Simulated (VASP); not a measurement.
# Th17WN24 (a cell with a defect) in VASP: single point with PBEsol

Aim: the single point of Th17WN24 (a cell with a defect) with PBEsol.

All numbers are computed with VASP 6.6.1; they aren't measurements. Logs are shortened: lines on timing, memory, paths and dates and some standing lists are left out, and cuts for length are marked.

## Step 1: The cell of the first run

The cell holds a defect, 42 atoms: a = 7.708 Å, b = 11.562 Å, c = 9.244 Å, α = 77.97°, β = 77.97°, γ = 60.00°.

## Step 2: Single point, PBEsol

The input, INCAR:

```
PREC = Accurate
ENCUT = 520
EDIFF = 1E-6
ISMEAR = -1
SIGMA = 0.01
LREAL = Auto
LASPH = T
NELM = 60
ALGO = Normal
ISIF = 2
LWAVE = F
LCHARG = T
GGA = PS
LVHAR = T
NBANDS = 196
KPAR = 2
NCORE = 2
```

The input, KPOINTS:

```
Automatic mesh
0
Gamma
  2 2 2
  0.5 0.5 0.5
```

The input, POSCAR:

```
Th17WN24
1.0
   -3.8539015846      6.6751533520     -0.0000000122
  -11.5617047539      0.0000000000      0.0000000000
   -1.9269507923      1.1125255750      8.9727124543
Th N W
17 24 1
Direct
   -0.0058566413     -0.0045320117      0.0046663488
    0.3821935226      0.2607861417      0.6690199316
    0.1031495468      0.0828727828      0.3343968526
   -0.0043378841      0.3380382745      0.0014167212
    0.3916642892      0.5966941905      0.6775637465
    0.1050053840      0.4109074438      0.3359720663
   -0.0109947734      0.6816951853     -0.0079716384
    0.3910905781      0.9208271656      0.6678163006
    0.1248051397      0.7376302147      0.3317035413
    0.5131730338     -0.0021233489     -0.0074638713
    0.8970457556      0.2535547123      0.6707279780
    0.5999626940      0.0797176509      0.3334530258
    0.5079078126      0.3314718927     -0.0033159759
    0.8890471167      0.5961579357      0.6718108458
    0.6009473585      0.4140015104      0.3412247756
    0.8944554920      0.9209172583      0.6629123906
    0.6083078139      0.7393828933      0.3298448995
    0.4252810094      0.2898023997      0.4074397854
    0.0669503568      0.0502419396      0.5914216685
    0.3335863121      0.2012804658      0.1271928892
    0.1647474273      0.1336070313      0.8729304026
    0.4379926618      0.6158246854      0.4213087680
    0.0575313895      0.3851979210      0.5992665506
    0.3681974687      0.5375921938      0.1312328527
    0.1528272747      0.4755133875      0.8652785972
    0.4303482386      0.9532426001      0.3919303501
    0.0700752559      0.7139720305      0.5906403426
    0.3806308898      0.7989722037      0.1152468304
    0.1323789354      0.8135728518      0.8563157874
    0.9325846518      0.2889236191      0.3997936456
    0.5568662703      0.0499537356      0.6020461625
    0.7965787907      0.2117180776      0.1306846962
    0.7002652790      0.1226953596      0.8754955579
    0.9409481979      0.6221944773      0.3851694718
    0.5610134515      0.3791283959      0.6253684994
    0.7672262644      0.5392341537      0.1456407926
    0.6820143338      0.4828919681      0.8805803653
    0.9397846368      0.9540872272      0.3784620375
    0.5682365891      0.7175894072      0.5959914045
    0.7954571110      0.8773012787      0.1250287986
    0.7255770852      0.8037565144      0.8514202084
    0.5260177623      0.6276881244      0.0396077915
```

Potentials or basis: VASP PAW PBE potentials, release 64 (Th, N, W_sv).

Run with:

```bash
> cat potpaw_PBE.64/Th/POTCAR potpaw_PBE.64/N/POTCAR potpaw_PBE.64/W_sv/POTCAR > POTCAR
> mpirun -np 4 vasp_std > vasp.out
```

OUTCAR:

```text
PREC = Accurate
   ENCUT = 520
   EDIFF = 1E-6
   ISMEAR = -1
   LREAL = Auto
   LASPH = T
   NELM = 60
   ISIF = 2
   GGA = PS

 ion  position               nearest neighbor table
   1  0.994  0.995  0.005-  33 2.40  29 2.41  40 2.49  21 2.53  32 2.57   7 3.67   9 3.68  10 3.72
                            12 3.72  11 3.73  16 3.76   3 3.77   8 3.78
   2  0.382  0.261  0.669-  31 2.27  35 2.31  23 2.33  18 2.35  10 3.69  15 3.71   4 3.71  13 3.72
                            12 3.72   6 3.72  11 3.78
   3  0.103  0.083  0.334-  30 2.22  19 2.31  26 2.31  38 2.32  11 3.67   4 3.70  16 3.73   1 3.77
                             8 3.77   6 3.80  12 3.81
   4  0.996  0.338  0.001-  25 2.46  21 2.48  37 2.49  36 2.55  32 2.58  20 2.65  42 3.50  14 3.70
                             3 3.70   2 3.71  11 3.72   6 3.72  15 3.79  13 3.81
   5  0.392  0.597  0.678-  35 2.29  22 2.30  39 2.33  27 2.38   7 3.66  13 3.67   8 3.73  15 3.74
                            17 3.76   9 3.79  16 3.79
   6  0.105  0.411  0.336-  34 2.22  30 2.30  18 2.31  23 2.36   2 3.72   4 3.72  11 3.74  14 3.75
                             3 3.80
   7  0.989  0.682  0.992-  41 2.30  29 2.33  40 2.42  25 2.49  16 3.58  14 3.64  10 3.66   5 3.66
                             1 3.67  17 3.73   9 3.78
   8  0.391  0.921  0.668-  39 2.21  31 2.33  19 2.35  26 2.48  10 3.72   5 3.73  17 3.74  12 3.75
                             3 3.77   1 3.78  14 3.80
   9  0.125  0.738  0.332-  38 2.26  34 2.31  27 2.32  22 2.33  28 2.75  42 3.53   1 3.68  16 3.70
[... 29 lines left out ...]
  30  0.933  0.289  0.400-   3 2.22   6 2.30  15 2.34  11 2.43
  31  0.557  0.050  0.602-   2 2.27   8 2.33  16 2.39  12 2.41
  32  0.797  0.212  0.131-  13 2.40   1 2.57   4 2.58
  33  0.700  0.123  0.875-   1 2.40  10 2.47  13 2.48
  34  0.941  0.622  0.385-   6 2.22   9 2.31  17 2.34  14 2.57
  35  0.561  0.379  0.625-   5 2.29   2 2.31  11 2.33  15 2.55
  36  0.767  0.539  0.146-  42 1.98   4 2.55  15 2.61  17 2.77
  37  0.682  0.483  0.881-  42 2.16   4 2.49  13 2.64  14 2.78
  38  0.940  0.954  0.378-   9 2.26   3 2.32  12 2.35  16 2.55
  39  0.568  0.718  0.596-   8 2.21   5 2.33  14 2.33  17 2.39
  40  0.795  0.877  0.125-  10 2.35   7 2.42   1 2.49
  41  0.726  0.804  0.851-   7 2.30  10 2.46  16 2.53
  42  0.526  0.628  0.040-  28 1.92  24 1.94  36 1.98  37 2.16  15 3.25  17 3.50   4 3.50   9 3.53
                            13 3.60

  LATTYP: Found a triclinic cell.
 ALAT       =    21.8062995947
 B/A-ratio  =     0.9842587584
 C/A-ratio  =     1.3196426639
 COS(alpha) =     0.0122123117
 COS(beta)  =     0.6155810112
 COS(gamma) =     0.7938533617

  Lattice vectors:

 A1 = (  11.5617047539,   4.4501022020, -17.9454249208)
 A2 = (   7.7078031692,  -8.9002045020, -17.9454248964)
 A3 = (   9.6347539617,  25.5880878330,  -8.9727125031)

Analysis of symmetry for initial positions (statically):
[... 194 lines left out ...]
   PSTRESS=    0.0 pullay stress
   NELECT =     338.0000    total number of electrons
   NUPDOWN=      -1.0000    fix difference up-down
   EMIN   =  10.00;   EMAX   =-10.00  energy-range for DOS
   EFERMI =   0.00;   METHOD = LEGACY
   ISMEAR =    -1;   SIGMA  =   0.01  broadening in eV -4-tet -1-fermi 0-gaus
   EFERMI_NEDOS =   21; number of points for ismear=-14 and -15
   IALGO  =     38    algorithm
   IMIX   =      4    mixing-type and parameters
     AMIX     =   0.40;   BMIX     =  1.00
     AMIX_MAG =   1.60;   BMIX_MAG =  1.00
  volume/ion in A,a.u.               =      16.49       111.26
  Fermi-wavevector in a.u.,A,eV,Ry     =   1.288976  2.435811 22.605518  1.661459
  Thomas-Fermi vector in A             =   2.420897
   LORBIT       =      0    0 simple, 1 ext, 2 COOP (PROOUT), +10 PAW based schemes
   GGA     = PS    functional components
   LHFCALC =     F    Hartree Fock is set to
   AEXX    =    0.0000 exact exchange contribution
   IVDW    =     0    specifies the selected vdW correction
   LEPSILON=     F    determine dielectric tensor
   LRPA    =     F    only Hartree local field effects (RPA)
 non-spin polarized calculation
  energy-cutoff  :      520.00
  volume of cell :      692.48
 maximum number of plane-waves:     18653
 NGX is ok and might be reduce to    60
   NGX = 29   NGY = 43   NGZ = 35

 number of electron     337.9999997 magnetization

 Free energy of the ion-electron system (eV)
  ---------------------------------------------------
  ext. energy  EPLUGINS =         0.00000000
  ---------------------------------------------------
  free energy    TOTEN  =      -423.46678378 eV

  energy without entropy =     -423.46678263  energy(sigma->0) =     -423.46678321

 E-fermi :   7.9274     XC(G=0): -11.4724

 val. band max:        7.8109956056   @ k =   0.2500  -0.2500   0.2500
 cond. band min:       8.0480908097   @ k =  -0.2500   0.2500   0.2500
 fundamental gap:      0.2370952040
 Fermi energy:         7.9273655609

 k-point     1 :       0.2500    0.2500    0.2500
  band No.  band energies     occupation
      1     -67.5424      2.00000
      2     -31.9224      2.00000
      3     -31.8693      2.00000
      4     -31.6221      2.00000
      5     -31.5937      2.00000
      6     -31.5916      2.00000
[... 725 lines left out ...]
    180       9.0050      0.00000
    181       9.0785      0.00000
 [bands above 181 left out]

------------------------ aborting loop because EDIFF is reached ----------------------------------------

  FORCE on cell =-STRESS in cart. coord.  units (eV):
  Direction    XX          YY          ZZ          XY          YZ          ZX
  --------------------------------------------------------------------------------------
  -------------------------------------------------------------------------------------
  Total        0.3986571     -2.9066122     -2.2846459      4.8278679     -1.8100734      0.6022294
  in kB        0.9223659     -6.7249769     -5.2859447     11.1701520     -4.1879346      1.3933674
  external PRESSURE =      -3.6961852 kB  Pullay stress =       0.0000000 kB

 VOLUME and BASIS-vectors are now :
 -----------------------------------------------------------------------------
  energy-cutoff  :      520.00
  volume of cell :      692.48
      direct lattice vectors                 reciprocal lattice vectors
    -3.853901585  6.675153352 -0.000000012     0.000000000  0.149809292 -0.018574837
   -11.561704754  0.000000000  0.000000000    -0.086492435 -0.049936431 -0.012383224
    -1.926950792  1.112525575  8.972712454     0.000000000  0.000000000  0.111449019

 POSITION                                       TOTAL-FORCE (eV/Angst)
 -----------------------------------------------------------------------------------
    -15.34963      6.64125      0.04187        -0.278184     -0.109446     -0.145857
     -5.77724      3.29550      6.00292        -0.358738     -0.204431     -0.034547
     -2.00005      1.06056      3.00045         0.409248      0.231643     -0.144635
     -7.74821      6.64777      0.01271         0.120628     -0.199554      0.074059
     -9.71387      3.36823      6.07958        -0.322241     -0.331650      0.032700
     -5.80287      1.07470      3.01458         0.388150      0.219685     -0.064328
[... 34 lines left out ...]
    -13.72974      5.79057      7.63955         0.006075     -0.039439     -0.133553
     -9.36069      3.55531      0.35539         0.203683      0.209577     -0.001453
 -----------------------------------------------------------------------------------
    total drift:                               -0.000840     -0.001976     -0.000664

  FREE ENERGIE OF THE ION-ELECTRON SYSTEM (eV)
  ---------------------------------------------------
  free  energy   TOTEN  =      -423.4667837802 eV

  energy  without entropy=     -423.4667826316  energy(sigma->0) =     -423.46678321
```

Wall time 7.3 min (4 MPI ranks of Intel Xeon Platinum 8559C (Emerald Rapids), shared host); peak memory 0.61 GiB.

What came out:

* Free energy: -423.4668 eV
* Pressure: -0.4 GPa
* Largest force: 0.645 eV/Å
* Band gap on the k mesh: 0.24 eV

Forces on the atoms (eV/Å):
```
Th  -0.278 -0.109 -0.146
Th  -0.359 -0.204 -0.035
Th   0.409  0.232 -0.145
Th   0.121 -0.200  0.074
Th  -0.322 -0.332  0.033
Th   0.388  0.220 -0.064
Th   0.248  0.146  0.239
Th  -0.401 -0.228  0.147
Th   0.466  0.443  0.054
Th   0.066 -0.092 -0.037
Th  -0.392 -0.370  0.065
Th   0.333  0.337 -0.176
Th  -0.150  0.152  0.028
Th  -0.384 -0.397  0.106
Th   0.321  0.296 -0.065
Th  -0.423 -0.321  0.055
Th   0.397  0.156  0.066
N   -0.381 -0.162 -0.207
N    0.441  0.225  0.185
N   -0.175 -0.188 -0.096
N    0.149  0.320  0.051
N   -0.325 -0.235 -0.141
N    0.442  0.184  0.146
N    0.051 -0.305  0.038
N    0.127  0.277  0.100
N   -0.392 -0.219 -0.047
N    0.390  0.165  0.142
N   -0.427 -0.316 -0.061
N   -0.037  0.022 -0.169
N   -0.442 -0.185 -0.090
N    0.464  0.200  0.145
N   -0.093 -0.051  0.146
N    0.304 -0.064 -0.045
N   -0.416 -0.220 -0.105
N    0.439  0.260  0.069
N   -0.114  0.098 -0.151
N    0.139  0.070 -0.076
N   -0.490 -0.175 -0.060
N    0.352  0.340  0.095
N   -0.256  0.062  0.067
N    0.006 -0.039 -0.134
W    0.204  0.210 -0.001
```

Caveat: the PAW data sets were made with another functional, which shifts forces and pressure a little; spin-orbit coupling is left out, which moves the levels of the heavy elements.
